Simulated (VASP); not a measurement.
## NiGe: energy above the lowest point against volume scale, fitted and tested on a withheld row

System: NiGe, 4 Ge and 4 Ni in the cell, space group Pnma. From the study “A VASP study of NiGe (RPBE): structure first, properties next”.

Method: RPBE, spin-polarised from a ferromagnetic start; plane waves and PAW (Ge_d, Ni) (VASP 6.6.1). Settings shared by all rows: PAW datasets (Ge_d, Ni), PAW release PBE 64, 4×7×4 k-mesh, ENCUT 410 eV, ISMEAR 0, SIGMA 0.05 eV, starting moments 0 0 0 0 1 1 1 1 μB. Spin-orbit coupling is left out; it would split some degenerate bands. The k-sampling is coarse for a metal, so the Fermi level, moments, pressures and the shape of the cell carry errors. Only the typed magnetic starts were tried, so the magnetic ground state may differ and with it the other results. Modes at Γ alone can't show that the crystal is stable at other wave vectors. No search among competing phases was made, and a listed structure need not be the one stable at ambient conditions. All values are for a static lattice at zero temperature.

The table, with one value held back:

```csv
volume scale,energy above the lowest point (meV/atom)
0.94,?
0.96,11.88
0.98,3.35
1,0.00
1.02,1.34
1.04,6.84
1.06,16.07
```

Fit the rows given and predict the energy above the lowest point at volume scale = 0.94.

**Law.** Energy against volume follows the Birch–Murnaghan form, which is a polynomial in the Eulerian strain: third order, a cubic in t = (V/1)^(−2/3) − 1. In symbols, E = c0 + c1 t + c2 t² + c3 t³, with energy above the lowest point in meV/atom.

**Fit.** Least squares on 6 rows gives c0 = 0.0096421, c1 = 68.7004, c2 = 13007.3 and c3 = 3674.42.

```csv
volume scale,t,computed,fit,computed − fit
0.96,0.027588,11.88,11.882,-0.002
0.98,0.01356,3.35,3.342,0.008
1,0,0.00,0.010,-0.010
1.02,-0.013115,1.34,1.338,0.002
1.04,-0.025808,6.84,6.837,0.003
1.06,-0.038101,16.07,16.071,-0.001
```

The slope vanishes at t = -0.002644, so the minimum lies at V = 1 × (1 + t)^(−3/2) = 1.004.

Shape and fractional positions are held, so this modulus can lie above that of a cell free to relax.

**Prediction.** At volume scale = 0.94, t = 0.042113, so the law predicts 26.246 meV/atom. The computed value is 26.37 meV/atom, 0.124 above the prediction. The row lies beyond the fitted rows, so this is an extrapolation. The miss is 23 times the rms residual of the fit, 0.005.

Wall times in the study that this comes from, which may hold more runs than are used here (VASP, SCF, RPBE, spin-polarised, NiGe, 8 atoms, k-mesh 4×7×4, cutoff 410 eV): 7 runs, 33 to 41 s each, on 4 MPI ranks of Intel Xeon 6975P-C (Granite Rapids), shared host.

[Lines on the potential files, build, host, timing and source positions are cut from VASP's logs without a mark.]

[Logs are printed without paths, hosts, clocks, repeated set-up lines and the standing remarks that a program may print on its own settings, such as how far it seeks lower states.]

[Hosts, paths, dates, database ids (printed as entryN), source tags and the programs' standing remarks are cut or masked in the printed files.]

[A measured line is paired with the nearest computed mode of its activity, which favours agreement.]

[In band tables of VASP the shares of atoms and orbitals are scaled to a sum of 1 inside the atoms' spheres.]
